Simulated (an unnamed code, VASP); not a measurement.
# SnS2 (Berndtite-2T) in two plane-wave programs

Aim: how closely do two programs agree when they are given the same cell, functional and k mesh? The cell is taken from a series of runs on this material, whose earlier steps may have relaxed, scaled, displaced or heated it; both programs get it as it stands.

Main program and level: unnamed code; plane waves, with VASP 6.6.1 beside it; PBEsol with D3(BJ).

In doubt: the program warns that the response may not be converged on this k-mesh, which bears on the force constants and all frequencies.

### 1. The structure

Symmetry: P-3m1, No. 164, trigonal system. The conventional cell has a = 3.634 Å, b = 3.634 Å, c = 5.660 Å, α = 90.00°, β = 90.00°, γ = 120.00°. Nearest to S lie 3 Sn at 2.56 Å. Nearest to Sn lie 6 S at 2.56 Å. Farther neighbours and most contacts between anions are not listed.

Coordinates:

```cif
data_structure
_symmetry_space_group_name_H-M 'P-3m1'
_symmetry_Int_Tables_number 164
_cell_length_a 3.6342
_cell_length_b 3.6342
_cell_length_c 5.6597
_cell_angle_alpha 90.000
_cell_angle_beta 90.000
_cell_angle_gamma 120.000
_cell_volume 64.73
loop_
_atom_site_label
_atom_site_type_symbol
_atom_site_symmetry_multiplicity
_atom_site_Wyckoff_symbol
_atom_site_fract_x
_atom_site_fract_y
_atom_site_fract_z
_atom_site_occupancy
S1 S 2 d 0.33333 0.66667 0.26044 1
Sn1 Sn 1 a 0.00000 0.00000 0.00000 1
```

### 2. The unnamed code: zone-centre phonons, PBEsol with D3(BJ)

The unnamed code runs on its PAW soft_1 files.

Second derivatives magnify differences that forces hide, and they need a tight electronic threshold.

Input file input.yaml:

```yaml
crystal:
  lattice:
    - [3.6341520326, 0.0, 0.0]
    - [-1.8170760163, 3.1472679814, 0.0]
    - [0.0, 0.0, 5.6596958783]
  atoms:
    - { symbol: S, position: [0.3333333333, 0.6666666667, 0.2604404364] }
    - { symbol: S, position: [0.6666666667, 0.3333333333, 0.7395595636] }
    - { symbol: Sn, position: [0.0, 0.0, 0.0] }
kpoints:
  mp_grid: { grid: [12, 12, 8] }
hamiltonian:
  xc: pbesol
  dispersion: d3bj
  pseudopotentials: { kind: paw, paw: { folder: soft_1 }, xc_functional: pbe }
scf:
  occupations: { method: fixed }
output:
  eigenvalues: true
phonons:
  method: dfpt
  dielectric: true
  rigid_motions: translations
```

Command:

```sh
$ dft run input.yaml --threads 4 --pin off --max-ram 10240MiB --backend cpu --events-out ev --progress --plain --runs-dir out
```

Numbers of over 12 decimals in the logs are rounded to 6 here.

Output:

```text
Engine: dft, x86_64-unknown-linux-gnu
Pseudopotentials: kind: paw
Pseudopotential: S, paw, valence charge 6, recommended cutoff 420 eV (normal), soft_1/S.paw
Pseudopotential: Sn, paw, valence charge 14, recommended cutoff 420 eV (normal), soft_1/Sn.paw
Functional definition: PBEsol
  exchange = pbesol_x
  correlation = pbesol_c
Crystal: 3 atoms, lattice volume = 64.734 Å³
Basis set: ecut = 420 eV, 1243 PW (Γ), exchange–correlation on 50×50×80 points (8 copies of the dense FFT grid, shifted against one another)
Bands: 17, of which v1, the nominal top of the filled ones, is band 13 counted from 1 (12 counted from 0)
Symmetry: 12 space group operations
k-points: 320 of 1152 (irreducible under 2 space group operations, time reversal used)
Non-local potential: S, projectors of the file, l = 0: 2, l = 1: 2, l = 2: 1
Non-local potential: Sn, projectors of the file, l = 0: 2, l = 1: 2, l = 2: 2, l = 3: 1
PAW form: soft (Blöchl's): semilocal exchange-correlation on the pseudo side does not see the compensation charge
PAW frozen core: S, regenerated for the run's functional, and the local potential with it (the file was generated under x = pbe(κ = 0.804, μ = 0.219515), c = pbe(β = 0.066725))
PAW frozen core: Sn, regenerated for the run's functional, and the local potential with it (the file was generated under x = pbe(κ = 0.804, μ = 0.219515), c = pbe(β = 0.066725))
PAW one-centre angular grid: S, 110 points (default); XC on 64 Gauss nodes
PAW one-centre angular grid: Sn, 590 points (default); XC on 64 Gauss nodes
Initial density: superposition of atomic densities (chi_scale 0.1, normalization cell, long waves kept (reshape's long-wave potential 0.07 eV rms))
Initial wavefunctions: pseudopotential atomic-orbital guess
Functional: x = pbesol(κ = 0.804, μ = 0.123457), c = pbesol(β = 0.046)
SCF iter   1: F=—  HF=-7722.001891 eV  |F-HF|=—  |Δ(HF+E_count)|=         —  Δρ=3.16e-2  dr2=8.00e-1  ethr=3.10e-3  ⟨swp⟩=5.0  Hψ=26840  notcnv=0  defer=603
preconditioner: auto → Resta (q_TF=auto, 2.344 Å⁻¹)  ε∞=3.1  [insulator: Δε(μ)=1.194 eV  Ē_g=16.187 eV  n_scr=22 (ndim 8)  ℏωp=23.5 eV  f_vac=0.000  ε∞_Penn≈3.1]
SCF iter   2: F=—  HF=-7721.810016 eV  |F-HF|=—  |Δ(HF+E_count)|=   1.92e-1  Δρ=1.64e-2  dr2=1.65e-1  ethr=3.08e-3  ⟨swp⟩=2.0  Hψ=8540  notcnv=0  defer=609
SCF iter   3: F=—  HF=-7721.778416 eV  |F-HF|=—  |Δ(HF+E_count)|=   3.16e-2  Δρ=3.19e-3  dr2=4.55e-3  ethr=6.33e-4  ⟨swp⟩=2.0  Hψ=7712  notcnv=0  defer=633
SCF iter   4: F=—  HF=-7721.779367 eV  |F-HF|=—  |Δ(HF+E_count)|=   9.51e-4  Δρ=8.06e-4  dr2=6.39e-4  ethr=1.75e-5  ⟨swp⟩=3.0  Hψ=11630  notcnv=0  defer=633
SCF iter   5: F=—  HF=-7721.779228 eV  |F-HF|=—  |Δ(HF+E_count)|=   1.39e-4  Δρ=2.45e-4  dr2=7.50e-5  ethr=2.46e-6  ⟨swp⟩=2.0  Hψ=10192  notcnv=0  defer=635
SCF iter   6: F=—  HF=-7721.779270 eV  |F-HF|=—  |Δ(HF+E_count)|=   4.16e-5  Δρ=1.61e-4  dr2=3.99e-5  ethr=2.89e-7  ⟨swp⟩=2.5  Hψ=8783  notcnv=0  defer=630
SCF iter   7: F=—  HF=-7721.779260 eV  |F-HF|=—  |Δ(HF+E_count)|=   1.01e-5  Δρ=4.82e-5  dr2=2.55e-6  ethr=1.54e-7  ⟨swp⟩=2.0  Hψ=6923  notcnv=0  defer=262
SCF iter   8: F=—  HF=-7721.779259 eV  |F-HF|=—  |Δ(HF+E_count)|=   1.06e-6  Δρ=5.98e-6  dr2=3.54e-8  ethr=9.80e-9  ⟨swp⟩=2.4  Hψ=8089  notcnv=0  defer=9
SCF iter   9: F=—  HF=-7721.779259 eV  |F-HF|=—  |Δ(HF+E_count)|=   3.50e-8  Δρ=1.50e-6  dr2=2.42e-9  ethr=1.36e-10  ⟨swp⟩=2.6  Hψ=9565  notcnv=0  defer=9
SCF iter  10: F=-7721.779259 eV  HF=-7721.779259 eV  |F-HF|=1.82e-12  |Δ(HF+E_count)|=   2.18e-9  Δρ=1.94e-7  dr2=4.66e-11  ethr=1.00e-12  ⟨swp⟩=9.6  Hψ=44014  notcnv=0
SCF 1 converged in 10 iterations: F = -7721.779259 eV  dr2 = 4.66e-11
  greatest PAW one-centre occupation: 0.994 electrons in one spin orbital (limit 2), on the Sn atom at site 2 (counted from 0), in its partial waves of l = 2
DFPT response loops at Γ: preconditioner auto → Resta (q_TF=auto, 2.344 Å⁻¹)  ε∞=7.4 (no band partly filled); β = 1.00, the filter's whole step (`scf.mixing.beta` (0.50) is not read by the response loops at its default; to damp them type it under 1.00, their step now; it binds the ground state too); Broyden in place of MSR1
── the response to a field inside a basis, on 12×12×8 k-points: an SCF that follows is theirs, and a resumed run solves both again ──
Bands: 14, of which v1, the nominal top of the filled ones, is band 13 counted from 1 (12 counted from 0)
k-points: 312 of 1152 (irreducible under 4 space group operations)
Initial density: handed on by an earlier stage of this run
Initial wavefunctions: pseudopotential atomic-orbital guess (no wavefunctions were taken with the density)
Eigensolver: Dense (312 Hₖ)
SCF iter   1: F=—  HF=-7721.770576 eV  |F-HF|=—  |Δ(HF+E_count)|=         —  Δρ=1.05e-4  dr2=1.18e-6  ethr=1.00e-1
preconditioner: auto → Resta (q_TF=auto, 2.344 Å⁻¹)  ε∞=4.1  [insulator: Δε(μ)=1.086 eV  Ē_g=13.458 eV  n_scr=22 (ndim 8)  ℏωp=23.5 eV  f_vac=0.011  ε∞_Penn≈4.1]
SCF iter   2: F=—  HF=-7721.770578 eV  |F-HF|=—  |Δ(HF+E_count)|=   1.90e-6  Δρ=5.57e-5  dr2=3.78e-7  ethr=4.53e-9
SCF iter   3: F=-7721.770579 eV  HF=-7721.770579 eV  |F-HF|=2.80e-9  |Δ(HF+E_count)|=   7.72e-7  Δρ=4.47e-6  dr2=1.25e-8  ethr=1.45e-9
SCF 1 converged in 3 iterations: F = -7721.770579 eV  dr2 = 1.25e-8
DFPT response loops at Γ: mixed as the last ones told, above
WARN: field response: ε∞ stands inside a basis, on 12×12×8 points; the force constants stand on the 12×12×8 k-mesh, whose period is 13.69 times the interband length at k = (0.0000, 0.0000, 0.0000), direct gap 1.633 eV, under 14: take them and everything formed from them as unconverged, and compare with a denser kpoints.mp_grid
SCF converged after 10 iterations
Free energy (F): -7721.779259 eV
Harris-Foulkes:  -7721.779259 eV  (|F-HF|=1.82e-12)
Internal energy: -7721.779259 eV  (E = F + TS)
E sigma→0 (E₀):  -7721.779259 eV
Fermi energy:    7.366990 eV
--- Per-component energies (eV) ---
  E_band       = -103.517898
  E_kinetic    = 380.098703
  E_local      = -1633.689025  (includes V_loc(G=0)·N_el)
  E_nonlocal   = 216.969377
  E_hartree    = 762.284799
  E_xc         = -300.171540
  E_vxc        = -245.060727  (∫ρ·V_xc dr)
  E_paw        = -5482.970539  (= ΣΔE_a)
  E_vpaw       = -346.405976  (= ΣTr[D̂ρ^β])
  E_aug_tail   = 0.000292  (compensation charges beyond the density's cutoff)
  E_ewald      = -1663.810879
  E_disp       = -0.899185  (pairwise vdW)
  E_core_change = 0.408738  (= ΣΔE_core)
  E_smearing   = -0.000000  (= −TS)
  E_closure    = -0.000000  (closes the sum)
  Σ components = -7721.779259   (vs F -7721.779259, Δ=0.00e0)
--- Band table (eV; the first three rows and the last of 320) ---
  k-point 0: bands = [... 9 lower, 6.5014, 6.7148, 6.7148, 7.3595, 8.9928, 10.6406, 12.5521, 12.5521]
  k-point 1: bands = [... 9 lower, 6.4668, 6.7613, 6.7613, 6.9347, 9.3149, 10.6614, 12.4905, 12.4905]
  k-point 2: bands = [... 9 lower, 6.4116, 6.4116, 6.8457, 6.8457, 9.8321, 10.7100, 12.3493, 12.3493]
  k-point 319: bands = [... 9 lower, 3.4051, 4.1992, 6.6606, 6.7459, 10.0021, 12.2776, 12.8785, 13.8073]
--- Phonons (Γ-DFPT): 4 representative perturbations + reference, on 320 of 1152 k-points (Σ response iterations 12) ---
  k mesh reduced under 2 symmetry operations, with k and −k counted as one. Each operation leaves every solved perturbation unchanged. A smaller set is not considered because the run solves the response to a homogeneous field
  ASR residual: 5.167e-5 → 0.000e0 eV/Å²; symmetrization residual: 4.075e-6 eV/Å²
  pairwise dispersion correction: d3bj (s6 = 1.0, s8 = 2.9491, a1 = 0.4466, a2_bohr = 6.1742), with the weights of each atom's references fixed at the reference crystal's, and the forces and stress that the weights' published response gives there kept as a pressure on the atom's counted neighbours (hamiltonian.dispersion)
  ASR residual per site (eV/Å²): 5.17e-5 5.17e-5 1.41e-5
  Γ frequencies (cm⁻¹): 0.00 0.00 0.00 208.06 208.06 214.81 214.81 310.57 337.89
  ε∞ (high-frequency dielectric tensor):
        9.361928    -0.000000     0.000000
       -0.000000     9.361928    -0.000000
        0.000000    -0.000000     7.995005
  ε⁰ (static dielectric tensor: ions relaxed, cell fixed):
       19.648942    -0.000000     0.000000
       -0.000000    19.648942     0.000000
        0.000000     0.000000     8.735957
  ε⁰ − ε∞ (ionic part):
       10.287014    -0.000000     0.000000
       -0.000000    10.287014     0.000000
        0.000000     0.000000     0.740951
  softest optical mode at Γ: 208.06 cm⁻¹; the repairs (sum rule, projections) moved no ω² at Γ by more than (0.87 cm⁻¹)²
  Born effective charges Z* (e; rows j = field, columns β = displacement):
    site 0:
        -2.46931    0.00000   -0.00000
        -0.00000   -2.46931   -0.00000
        -0.00000   -0.00000   -1.07624
    site 1:
        -2.46931    0.00000   -0.00000
         0.00000   -2.46931   -0.00000
        -0.00000   -0.00000   -1.07624
    site 2:
         4.93862   -0.00000    0.00000
        -0.00000    4.93862    0.00000
         0.00000    0.00000    2.15248
  Z* charge neutrality: 1.161e-3 e pre-enforcement
  solved inside a basis spanned on kpoints, on 12×12×8 k-points, its susceptibility summed on 18×18×10: ε∞ is read to err by 3.9e-2, Z* by 2.5e-2 e (field_mesh: kpoints solves on kpoints); Z* is corrected for what the basis lacks
  optical modes at Γ without the LO–TO term, one row a degenerate level:
      ω (cm⁻¹)  modes    IR ((D/Å)²/amu)
        208.06      2            27.0315
        214.81      2             0.0000
        310.57      1             0.0000
        337.89      1             2.5675
  optical modes at Γ + LO–TO along q̂ = [1.0000, 0.0000, 0.0000]:
      ω (cm⁻¹)  modes    IR ((D/Å)²/amu)
        208.06      1            13.5157
        214.81      2             0.0000
[...]
optical modes at Γ + LO–TO along q̂ = [0.0000, 1.0000, 0.0000]:
      ω (cm⁻¹)  modes    IR ((D/Å)²/amu)
[...]
214.81      2             0.0000
        301.42      1            13.5157
        310.57      1             0.0000
        337.89      1             2.5675
  optical modes at Γ + LO–TO along q̂ = [0.0000, 0.0000, 1.0000]:
      ω (cm⁻¹)  modes    IR ((D/Å)²/amu)
        208.06      2            27.0315
        214.81      2             0.0000
        310.57      1             0.0000
        353.20      1             2.5675
```

Run time: 3.5 min. Hardware: 4 threads of AMD EPYC (Zen 3), shared host; peak memory 1.7 GiB.

In the SCF lines HF is the Harris–Foulkes energy and dr2 the Hartree energy of the density residual, in eV; the loop may stop once dr2 is under the threshold and the program's other checks hold. Hψ counts applications of the Hamiltonian.

(Part 1 of 2 ends here.)

[Lines on the potential files, build, host, timing and source positions are cut from VASP's logs without a mark.]

[Logs are printed without paths, hosts, clocks, repeated set-up lines and the standing remarks that a program may print on its own settings, such as how far it seeks lower states.]

[Hosts, paths, dates, database ids (printed as entryN), source tags and the programs' standing remarks are cut or masked in the printed files.]

[VASP runs that did not converge can be left out without a line of their own.]
